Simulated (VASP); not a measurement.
# ZrZn (Pm-3m) in VASP: further runs

ZrZn is run at these levels: r2SCAN; tasks: single point, relaxation of cell and atoms.

All numbers are computed with VASP 6.6.1; they aren't measurements. Logs are shortened: lines on timing, memory, paths and dates and some standing lists are left out, and cuts for length are marked.

### Step 1. The cell of the first run

The structure is cubic, space group Pm-3m (No. 221). The conventional cell has a = 3.324 Å, b = 3.324 Å, c = 3.324 Å, α = 90.00°, β = 90.00°, γ = 90.00°. Zr (site symmetry m-3m) has 8 Zn at 2.88 Å and 6 Zr at 3.32 Å within 3.8 Å. Zn (site symmetry m-3m) has 8 Zr at 2.88 Å and 6 Zn at 3.32 Å within 3.8 Å.

### Step 2. Single point, r2SCAN

POSCAR

```
ZrZn
1.0
    3.3236285315      0.0000000000      0.0000000000
    0.0000000000      3.3236285315      0.0000000000
    0.0000000000      0.0000000000      3.3236285315
Zr Zn
1 1
Direct
    0.5000000000      0.5000000000      0.5000000000
    0.0000000000      0.0000000000      0.0000000000
```

INCAR.step1

```
SYSTEM = ZrZn
PREC     = Accurate       ! precision mode
ENCUT    = 520            ! plane-wave cutoff, eV
ISMEAR   = -1             ! smearing method
SIGMA    = 0.05           ! smearing width, eV
LREAL    = .FALSE.        ! projectors in reciprocal space
LASPH    = .TRUE.         ! aspherical terms in the spheres
NELM     = 100            ! most SCF steps
NBANDS   = 19             ! bands
GGA      = PE             ! functional
ALGO     = Normal         ! electronic algorithm
EDIFF    = 1E-4           ! SCF threshold, eV
LWAVE    = .TRUE.         ! write WAVECAR
LCHARG   = .FALSE.        ! write CHGCAR
```

INCAR.step2

```
SYSTEM = ZrZn
PREC     = Accurate       ! precision mode
ENCUT    = 520            ! plane-wave cutoff, eV
EDIFF    = 1E-6           ! SCF threshold, eV
ISMEAR   = -1             ! smearing method
SIGMA    = 0.05           ! smearing width, eV
LREAL    = .FALSE.        ! projectors in reciprocal space
LASPH    = .TRUE.         ! aspherical terms in the spheres
NELM     = 100            ! most SCF steps
ALGO     = Normal         ! electronic algorithm
ISIF     = 2              ! what is computed and relaxed
LWAVE    = .FALSE.        ! write WAVECAR
LCHARG   = .FALSE.        ! write CHGCAR
METAGGA  = R2SCAN         ! meta-GGA
LMIXTAU  = .TRUE.       
NBANDS   = 19             ! bands
ISTART   = 1
```

KPOINTS

```
Automatic mesh
0
G
  10 10 10
  0 0 0
```

Potentials or basis: VASP PAW PBE potentials, release 64 (Zr_sv, Zn).

The run is started by

```sh
$ cat potpaw_PBE.64/Zr_sv/POTCAR potpaw_PBE.64/Zn/POTCAR > POTCAR
$ cp INCAR.step1 INCAR
$ mpirun -np 1 vasp_std > vasp.out
$ cp INCAR.step2 INCAR
$ mpirun -np 1 vasp_std > vasp.out
```

OUTCAR:

```text
SYSTEM = ZrZn
   PREC = Accurate
   ENCUT = 520
   EDIFF = 1E-6
   ISMEAR = -1
   LREAL = .FALSE.
   LASPH = .TRUE.
   NELM = 100
   ISIF = 2
   METAGGA = R2SCAN
   ISTART = 1

 ion  position               nearest neighbor table
   1  0.500  0.500  0.500-   2 2.88   2 2.88   2 2.88   2 2.88   2 2.88   2 2.88   2 2.88   2 2.88

   2  0.000  0.000  0.000-   1 2.88   1 2.88   1 2.88   1 2.88   1 2.88   1 2.88   1 2.88   1 2.88

  LATTYP: Found a simple cubic cell.
 ALAT       =     3.3236285315

  Lattice vectors:

 A1 = (   3.3236285315,   0.0000000000,   0.0000000000)
 A2 = (   0.0000000000,   3.3236285315,   0.0000000000)
 A3 = (   0.0000000000,   0.0000000000,   3.3236285315)

Analysis of symmetry for initial positions (statically):
=====================================================================
 Subroutine PRICEL returns:
 Original cell was already a primitive cell.

 Routine SETGRP: Setting up the symmetry group for a
 simple cubic supercell.

 Subroutine GETGRP returns: Found 48 space group operations
 (whereof 48 operations were pure point group operations)
 out of a pool of 48 trial point group operations.

The static configuration has the point symmetry O_h .

Analysis of symmetry for dynamics (positions and initial velocities):
=====================================================================
 Subroutine PRICEL returns:
 Original cell was already a primitive cell.

 Routine SETGRP: Setting up the symmetry group for a
 simple cubic supercell.

 Subroutine GETGRP returns: Found 48 space group operations
 (whereof 48 operations were pure point group operations)
 out of a pool of 48 trial point group operations.

The dynamic configuration has the point symmetry O_h .

 Subroutine INISYM returns: Found 48 space group operations
 (whereof 48 operations are pure point group operations),
 and found     1 'primitive' translations

----------------------------------------------------------------------------------------

                                     Primitive cell

  volume of cell :      36.7145

  direct lattice vectors                    reciprocal lattice vectors
     3.323628531  0.000000000  0.000000000     0.300875983  0.000000000  0.000000000
     0.000000000  3.323628531  0.000000000     0.000000000  0.300875983  0.000000000
     0.000000000  0.000000000  3.323628531     0.000000000  0.000000000  0.300875983

  length of vectors
     3.323628531  3.323628531  3.323628531     0.300875983  0.300875983  0.300875983

  position of ions in fractional coordinates (direct lattice)
     0.500000000  0.500000000  0.500000000
     0.000000000  0.000000000  0.000000000

  ion indices of the primitive-cell ions
   primitive index   ion index
                 1           1
                 2           2

----------------------------------------------------------------------------------------

 KPOINTS: Automatic mesh

Automatic generation of k-mesh.
 Grid dimensions read from file:
 generate k-points for:   10   10   10

 Generating k-lattice:

  Cartesian coordinates                     Fractional coordinates (reciprocal lattice)
     0.030087598  0.000000000  0.000000000     0.100000000  0.000000000  0.000000000
     0.000000000  0.030087598  0.000000000     0.000000000  0.100000000  0.000000000
     0.000000000  0.000000000  0.030087598     0.000000000  0.000000000  0.100000000

  Length of vectors
     0.030087598  0.030087598  0.030087598

  Shift w.r.t. Gamma in fractional coordinates (k-lattice)
     0.000000000  0.000000000  0.000000000

 Subroutine IBZKPT returns following result:
 ===========================================

 Found     56 irreducible k-points:

 Following reciprocal coordinates:
            Coordinates               Weight
  0.000000  0.000000  0.000000      1.000000
  0.100000  0.000000  0.000000      6.000000
  0.200000  0.000000  0.000000      6.000000
  0.300000  0.000000  0.000000      6.000000
  0.400000  0.000000  0.000000      6.000000
  0.500000  0.000000  0.000000      3.000000
[... 16 lines left out ...]
[... 48 lines left out ...]
      6      -0.7872      2.00000
[... 11 lines left out ...]
     18      12.6777      0.00000
     19      19.2080      0.00000

 k-point     2 :       0.1000    0.0000    0.0000
  band No.  band energies     occupation
      1     -43.7384      2.00000
      2     -20.9357      2.00000
      3     -20.8902      2.00000
      4     -20.8902      2.00000
      5      -1.3183      2.00000
      6      -0.7730      2.00000
[... 11 lines left out ...]
     18      13.4109      0.00000
     19      19.6368      0.00000

 k-point     3 :       0.2000    0.0000    0.0000
  band No.  band energies     occupation
      1     -43.7297      2.00000
      2     -21.0443      2.00000
      3     -20.8812      2.00000
      4     -20.8812      2.00000
      5      -0.8351      2.00000
      6      -0.7355      2.00000
[... 11 lines left out ...]
     18      14.7478      0.00000
     19      18.2205      0.00000

 k-point     4 :       0.3000    0.0000    0.0000
  band No.  band energies     occupation
      1     -43.7190      2.00000
      2     -21.1758      2.00000
      3     -20.8701      2.00000
      4     -20.8701      2.00000
      5      -0.6889      2.00000
      6      -0.6140      2.00000
[... 11 lines left out ...]
     18      16.2434      0.00000
     19      16.9909      0.00000

 k-point     5 :       0.4000    0.0000    0.0000
  band No.  band energies     occupation
      1     -43.7103      2.00000
      2     -21.2800      2.00000
      3     -20.8611      2.00000
      4     -20.8611      2.00000
      5      -0.6510      2.00000
      6      -0.5351      2.00000
[... 11 lines left out ...]
     18      17.8393      0.00000
     19      17.8393      0.00000
[... 334 lines left out ...]
      2     -21.2531      2.00000
      3     -21.2531      2.00000
      4     -20.8191      2.00000
      5      -0.7660      2.00000
      6      -0.7263      2.00000
[... 11 lines left out ...]
     18      15.2114      0.00000
     19      16.0673      0.00000

 k-point    22 :       0.1000    0.1000    0.1000
  band No.  band energies     occupation
      1     -43.7318      2.00000
      2     -20.9340      2.00000
      3     -20.9253      2.00000
      4     -20.9253      2.00000
      5      -0.9850      2.00000
      6      -0.7190      2.00000
[... 11 lines left out ...]
     18      13.5374      0.00000
     19      20.1186      0.00000

 k-point    23 :       0.2000    0.1000    0.1000
  band No.  band energies     occupation
      1     -43.7232      2.00000
      2     -21.0358      2.00000
      3     -20.9206      2.00000
      4     -20.9160      2.00000
      5      -0.6890      2.00000
      6      -0.6702      2.00000
[... 11 lines left out ...]
     18      14.5645      0.00000
     19      18.9364      0.00000

 k-point    24 :       0.3000    0.1000    0.1000
  band No.  band energies     occupation
      1     -43.7126      2.00000
      2     -21.1654      2.00000
      3     -20.9082      2.00000
      4     -20.9044      2.00000
      5      -0.6518      2.00000
      6      -0.5745      2.00000
[... 11 lines left out ...]
     18      15.8056      0.00000
     19      18.0725      0.00000

 [... further k-points ...]
[... 5 lines left out ...]
  --------------------------------------------------------------------------------------
  -------------------------------------------------------------------------------------
  Total        0.0248218      0.0248218      0.0248218      0.0000000     -0.0000000      0.0000000
  in kB        1.0831934      1.0831934      1.0831934      0.0000000     -0.0000000      0.0000000
  external PRESSURE =       1.0831934 kB  Pullay stress =       0.0000000 kB

 VOLUME and BASIS-vectors are now :
 -----------------------------------------------------------------------------
  energy-cutoff  :      520.00
  volume of cell :       36.71
      direct lattice vectors                 reciprocal lattice vectors
     3.323628531  0.000000000  0.000000000     0.300875983  0.000000000  0.000000000
     0.000000000  3.323628531  0.000000000     0.000000000  0.300875983  0.000000000
     0.000000000  0.000000000  3.323628531     0.000000000  0.000000000  0.300875983

 POSITION                                       TOTAL-FORCE (eV/Angst)
 -----------------------------------------------------------------------------------
      1.66181      1.66181      1.66181         0.000000      0.000000      0.000000
      0.00000      0.00000      0.00000         0.000000      0.000000      0.000000
 -----------------------------------------------------------------------------------
    total drift:                                0.000000      0.000000      0.000000

  FREE ENERGIE OF THE ION-ELECTRON SYSTEM (eV)
  ---------------------------------------------------
  free  energy   TOTEN  =       -32.3076852513 eV

  energy  without entropy=      -32.3030026382  energy(sigma->0) =      -32.30534394
```

Run time: 2.1 min. Hardware: 1 thread of AMD EPYC 7R13 (Zen 3), shared host; peak memory 0.16 GiB.

Results:

```yaml
Free_energy: -32.3077 eV
Pressure: 0.1 GPa
Band_gap_on_the_k_mesh: zero (band 12 reaches 6.87 eV, above the bottom of band 13 at 6.44 eV)
```

Caveat: the PAW data sets were made with another functional, which shifts forces and pressure a little.

### Step 3. Relaxation of cell and atoms, r2SCAN

This run uses another cell than the first one, of 18.56 Å³/atom, 1.011 times its volume.

POSCAR

```
ZrZn
1.0
    3.3360000000      0.0000000000      0.0000000000
    0.0000000000      3.3360000000      0.0000000000
    0.0000000000      0.0000000000      3.3360000000
Zr Zn
1 1
Direct
    0.5000000000      0.5000000000      0.5000000000
    0.0000000000      0.0000000000      0.0000000000
```

INCAR.step1

```
  ALGO = Normal
  EDIFF = 1E-4
  ENCUT = 600
  GGA = PE
  ISMEAR = -1
  LASPH = True
  LCHARG = False
  LREAL = False
  LWAVE = True
  NELM = 100
  PREC = Accurate
  SIGMA = 0.05
```

INCAR.step2

```
  ALGO = Normal
  EDIFF = 1E-6
  EDIFFG = -0.005
  ENCUT = 600
  IBRION = 2
  ISIF = 3
  ISMEAR = -1
  ISTART = 1
  LASPH = True
  LCHARG = False
  LMIXTAU = True
  LREAL = False
  LWAVE = False
  METAGGA = R2SCAN
  NELM = 100
  NSW = 100
  PREC = Accurate
  SIGMA = 0.05
```

KPOINTS

```
k-points
0
Gamma
  10 10 10
```

Potentials or basis: VASP PAW PBE potentials, release 64 (Zr_sv, Zn).

The run is started by

```sh
$ cat potpaw_PBE.64/Zr_sv/POTCAR potpaw_PBE.64/Zn/POTCAR > POTCAR
$ cp INCAR.step1 INCAR
$ mpirun -np 1 vasp_std > vasp.out
$ cp INCAR.step2 INCAR
$ mpirun -np 1 vasp_std > vasp.out
```

It took 7.5 min on 1 thread of AMD EPYC 7R13 (Zen 3), shared host; peak memory 0.17 GiB.

The run converged. Its results:

| Property | Result |
| --- | --- |
| Free energy | -32.3064 eV |
| Relaxed volume | 18.37 Å³/atom |
| Relaxed cell | a = 3.324 Å, b = 3.324 Å, c = 3.324 Å, α = 90.00°, β = 90.00°, γ = 90.00° |
| Space group after relaxing (to 0.05 Å) | Pm-3m (No. 221) |
| Energy gained by relaxing | 0.8 meV/atom |
| Ionic steps | 4 |
| Pressure after relaxing | 0.0 GPa |
| Band gap on the k mesh | zero (band 12 reaches 6.86 eV, above the bottom of band 13 at 6.43 eV) |

The path:
| step | energy change (eV) | largest force (eV/Å) | pressure (GPa) | volume (Å³) |
| --- | --- | --- | --- | --- |
| 1 | 0.0000 | 0.0000 | -1.21 | 37.13 |
| 2 | -0.0004 | 0.0000 | 1.16 | 36.38 |
| 3 | -0.0016 | 0.0000 | 0.09 | 36.71 |
| 4 | -0.0016 | 0.0000 | 0.00 | 36.74 |

Final structure:
```yaml
crystal:
  lattice:
    - [3.32436, 0.00000, 0.00000]
    - [0.00000, 3.32436, 0.00000]
    - [0.00000, 0.00000, 3.32436]
  atoms:
    - { symbol: Zr, position: [0.50000, 0.50000, 0.50000] }
    - { symbol: Zn, position: [0.00000, 0.00000, 0.00000] }
```

Levels at points of the mesh, in eV from the Fermi level:
```csv
k point,band 8,band 9,band 10,band 11,band 12,band 13,band 14,band 15,band 16
"(0.00, 0.00, 0.00)",-7.25,-7.25,-7.25,-0.97,-0.97,3.81,3.81,3.81,5.81
"(0.50, 0.00, 0.00)",-7.30,-7.21,-4.51,-4.34,-0.63,0.90,0.90,3.89,5.41
"(0.50, 0.50, 0.00)",-7.41,-7.06,-4.53,-0.44,-0.44,-0.42,2.31,2.31,5.07
"(0.50, 0.50, 0.50)",-7.05,-7.05,-2.85,-2.85,-2.85,0.59,5.21,5.21,6.05
```

Caveat: the PAW data sets were made with another functional, which shifts forces and pressure a little.

### Step 4. Single point, r2SCAN

POSCAR

```
ZrZn
1.0
    3.3238050934      0.0000000000      0.0000000000
    0.0000000000      3.3238050934      0.0000000000
    0.0000000000      0.0000000000      3.3238050934
Zr Zn
1 1
Direct
    0.5000000000      0.5000000000      0.5000000000
    0.0000000000      0.0000000000      0.0000000000
```

INCAR.step1

```
PREC     = Accurate       # precision mode
ENCUT    = 520            # plane-wave cutoff, eV
ISMEAR   = -1             # smearing method
SIGMA    = 0.05           # smearing width, eV
LREAL    = False          # projectors in reciprocal space
LASPH    = True           # aspherical terms in the spheres
NELM     = 100            # most SCF steps
NBANDS   = 19             # bands
GGA      = PE             # functional
ALGO     = Normal         # electronic algorithm
EDIFF    = 1E-4           # SCF threshold, eV
LWAVE    = True           # write WAVECAR
LCHARG   = False          # write CHGCAR
```

INCAR.step2

```
PREC     = Accurate       # precision mode
ENCUT    = 520            # plane-wave cutoff, eV
EDIFF    = 1E-7           # SCF threshold, eV
ISMEAR   = -1             # smearing method
SIGMA    = 0.05           # smearing width, eV
LREAL    = False          # projectors in reciprocal space
LASPH    = True           # aspherical terms in the spheres
NELM     = 100            # most SCF steps
ALGO     = Normal         # electronic algorithm
ISIF     = 2              # what is computed and relaxed
LWAVE    = False          # write WAVECAR
LCHARG   = False          # write CHGCAR
METAGGA  = R2SCAN         # meta-GGA
LMIXTAU  = True         
NBANDS   = 19             # bands
ISTART   = 1
```

KPOINTS

```
regular mesh
0
Gamma
  10 10 10
```

The run is started by

```sh
$ cat potpaw_PBE.64/Zr_sv/POTCAR potpaw_PBE.64/Zn/POTCAR > POTCAR
$ cp INCAR.step1 INCAR
$ mpirun -np 1 vasp_std > vasp.out
$ cp INCAR.step2 INCAR
$ mpirun -np 1 vasp_std > vasp.out
```

Wall time 2.3 min (1 thread of AMD EPYC 7R13 (Zen 3), shared host); peak memory 0.15 GiB.

It converged, with:

```
Free energy            : -32.3077 eV
Pressure               : 0.1 GPa
Band gap on the k mesh : zero (band 12 reaches 6.86 eV, above the bottom of band 13 at 6.44 eV)
```

Levels at points of the mesh, in eV from the Fermi level:
```
           k point  band 9  band 10  band 11  band 12  band 13  band 14  band 15  band 16
(0.00, 0.00, 0.00)   -7.25    -7.25    -0.97    -0.97     3.82     3.82     3.82     5.81
(0.50, 0.00, 0.00)   -7.21    -4.51    -4.34    -0.63     0.90     0.90     3.89     5.42
(0.50, 0.50, 0.00)   -7.06    -4.53    -0.44    -0.44    -0.42     2.32     2.32     5.07
(0.50, 0.50, 0.50)   -7.05    -2.85    -2.85    -2.85     0.59     5.21     5.21     6.05
```

Caveat: the PAW data sets were made with another functional, which shifts forces and pressure a little.

### Step 5. Single point, r2SCAN

POSCAR

```
ZrZn
1.0
    3.3231990499      0.0000000000      0.0000000000
    0.0000000000      3.3231990499      0.0000000000
    0.0000000000      0.0000000000      3.3231990499
Zr Zn
1 1
Direct
    0.5000000000      0.5000000000      0.5000000000
    0.0000000000      0.0000000000      0.0000000000
```

INCAR.step1

```
ALGO = Normal ; EDIFF = 1E-4
ENCUT = 520 ; GGA = PE
ISMEAR = -5 ; LASPH = True
LCHARG = False ; LREAL = False
LWAVE = True ; NBANDS = 19
NELM = 100 ; PREC = Accurate
SIGMA = 0.1
```

INCAR.step2

```
ALGO = Normal ; EDIFF = 1E-6
ENCUT = 520 ; ISIF = 2
ISMEAR = -5 ; ISTART = 1
LASPH = True ; LCHARG = True
LELF = True ; LMIXTAU = True
LREAL = False ; LVHAR = True
LWAVE = False ; METAGGA = R2SCAN
NBANDS = 19 ; NELM = 100
PREC = Accurate ; SIGMA = 0.1
```

KPOINTS

```
k-points
0
Gamma
  15 15 15
```

The run is started by

```sh
$ cat potpaw_PBE.64/Zr_sv/POTCAR potpaw_PBE.64/Zn/POTCAR > POTCAR
$ cp INCAR.step1 INCAR
$ mpirun -np 1 vasp_std > vasp.out
$ cp INCAR.step2 INCAR
$ mpirun -np 1 vasp_std > vasp.out
```

It took 7.3 min on 1 thread of Intel Xeon Platinum 8259CL at 2.50GHz (Skylake/Cascade Lake), shared host; peak memory 0.23 GiB.

Results (log left out):

```yaml
Free_energy: -32.3068 eV
Pressure: 0.1 GPa
Band_gap_on_the_k_mesh: zero (band 12 reaches 6.87 eV, above the bottom of band 13 at 6.81 eV)
```

Levels at points of the mesh, in eV from the Fermi level:
```csv
k point,band 8,band 9,band 10,band 11,band 12,band 13,band 14,band 15,band 16,band 17
"(0.00, 0.00, 0.00)",-7.21,-7.21,-7.21,-0.92,-0.92,3.86,3.86,3.86,5.86,5.86
```

Caveat: the PAW data sets were made with another functional, which shifts forces and pressure a little; tetrahedron occupations give inexact forces and stress in metals.

### Step 6. Summary

| task | cell | k mesh | cutoff (eV) | smearing | gap on the mesh (eV) | pressure (GPa) |
| --- | --- | --- | --- | --- | --- | --- |
| single point | a = 3.324 Å, 2 atoms | 10 × 10 × 10 | 520 | fermi-dirac 0.05 eV | none | 0.1 |
| relaxation of cell and atoms | relaxed from a = 3.336 Å, 2 atoms | 10 × 10 × 10 | 600 | fermi-dirac 0.05 eV | none | 0.0 |
| single point | a = 3.323 Å, 2 atoms | 15 × 15 × 15 | 520 | tetrahedron | none | 0.1 |

Alike in all rows: level r2SCAN; potentials or basis VASP PAW PBE potentials, release 64 (Zr_sv, Zn); no spin polarisation.

Caveats: the PAW data sets were made with another functional, which shifts forces and pressure a little; tetrahedron occupations give inexact forces and stress in metals (some runs).

Total energies depend on the potentials used, so only differences within one code and one set of settings carry meaning.
